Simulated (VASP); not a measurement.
## CrNi: equation of state with PBE

The system is CrNi.

```
CELL_PARAMETERS angstrom
1.24449 0.71851 4.14780
-1.24449 0.71851 4.14780
0.00000 -1.43702 4.14780
ATOMIC_POSITIONS crystal
Ni 0.50000 0.50000 0.50000
Cr 0.00000 0.00000 0.00000
```

The cell comes from a database or a generator and needn't be the stable form of this composition.

| Property | Result |
| --- | --- |
| Program | VASP 6.6.1 |
| Task | equation of state |
| Functional | PBE |
| Potentials or basis | VASP PAW PBE potentials, release 64 (Ni, Cr_pv) |
| Cutoff | 520 eV |
| k mesh | 12 × 12 × 12 |
| Occupations | fermi-dirac, width 0.05 eV |
| Spin | collinear spin, ferromagnetic start |
| Starting moments | [1.0, 3.0] μB |
| Further INCAR settings | ALGO = Normal; EDIFF = 1e-07; NBANDS = 22 |

* Equilibrium volume: 11.21 Å³/atom
* Bulk modulus at fixed shape and positions: 226 GPa
* Pressure derivative of the bulk modulus: 4.6

Energy against volume, from the lowest point:
| volume (Å³/atom) | energy (meV/atom) |
| --- | --- |
| 10.459 | 39.56 |
| 10.682 | 18.54 |
| 10.904 | 5.64 |
| 11.127 | 0.00 |
| 11.349 | 0.86 |
| 11.572 | 7.55 |
| 11.794 | 19.45 |

All runs of the series together: 47 min on 1 thread of Intel(R) Xeon(R) Platinum 8259CL CPU @ 2.50GHz (Skylake/Cascade Lake), on a shared host.

Caveat: the cell was scaled at fixed shape and fractional positions, which overstates the stiffness of a crystal with free parameters, most of all of layers and chains.
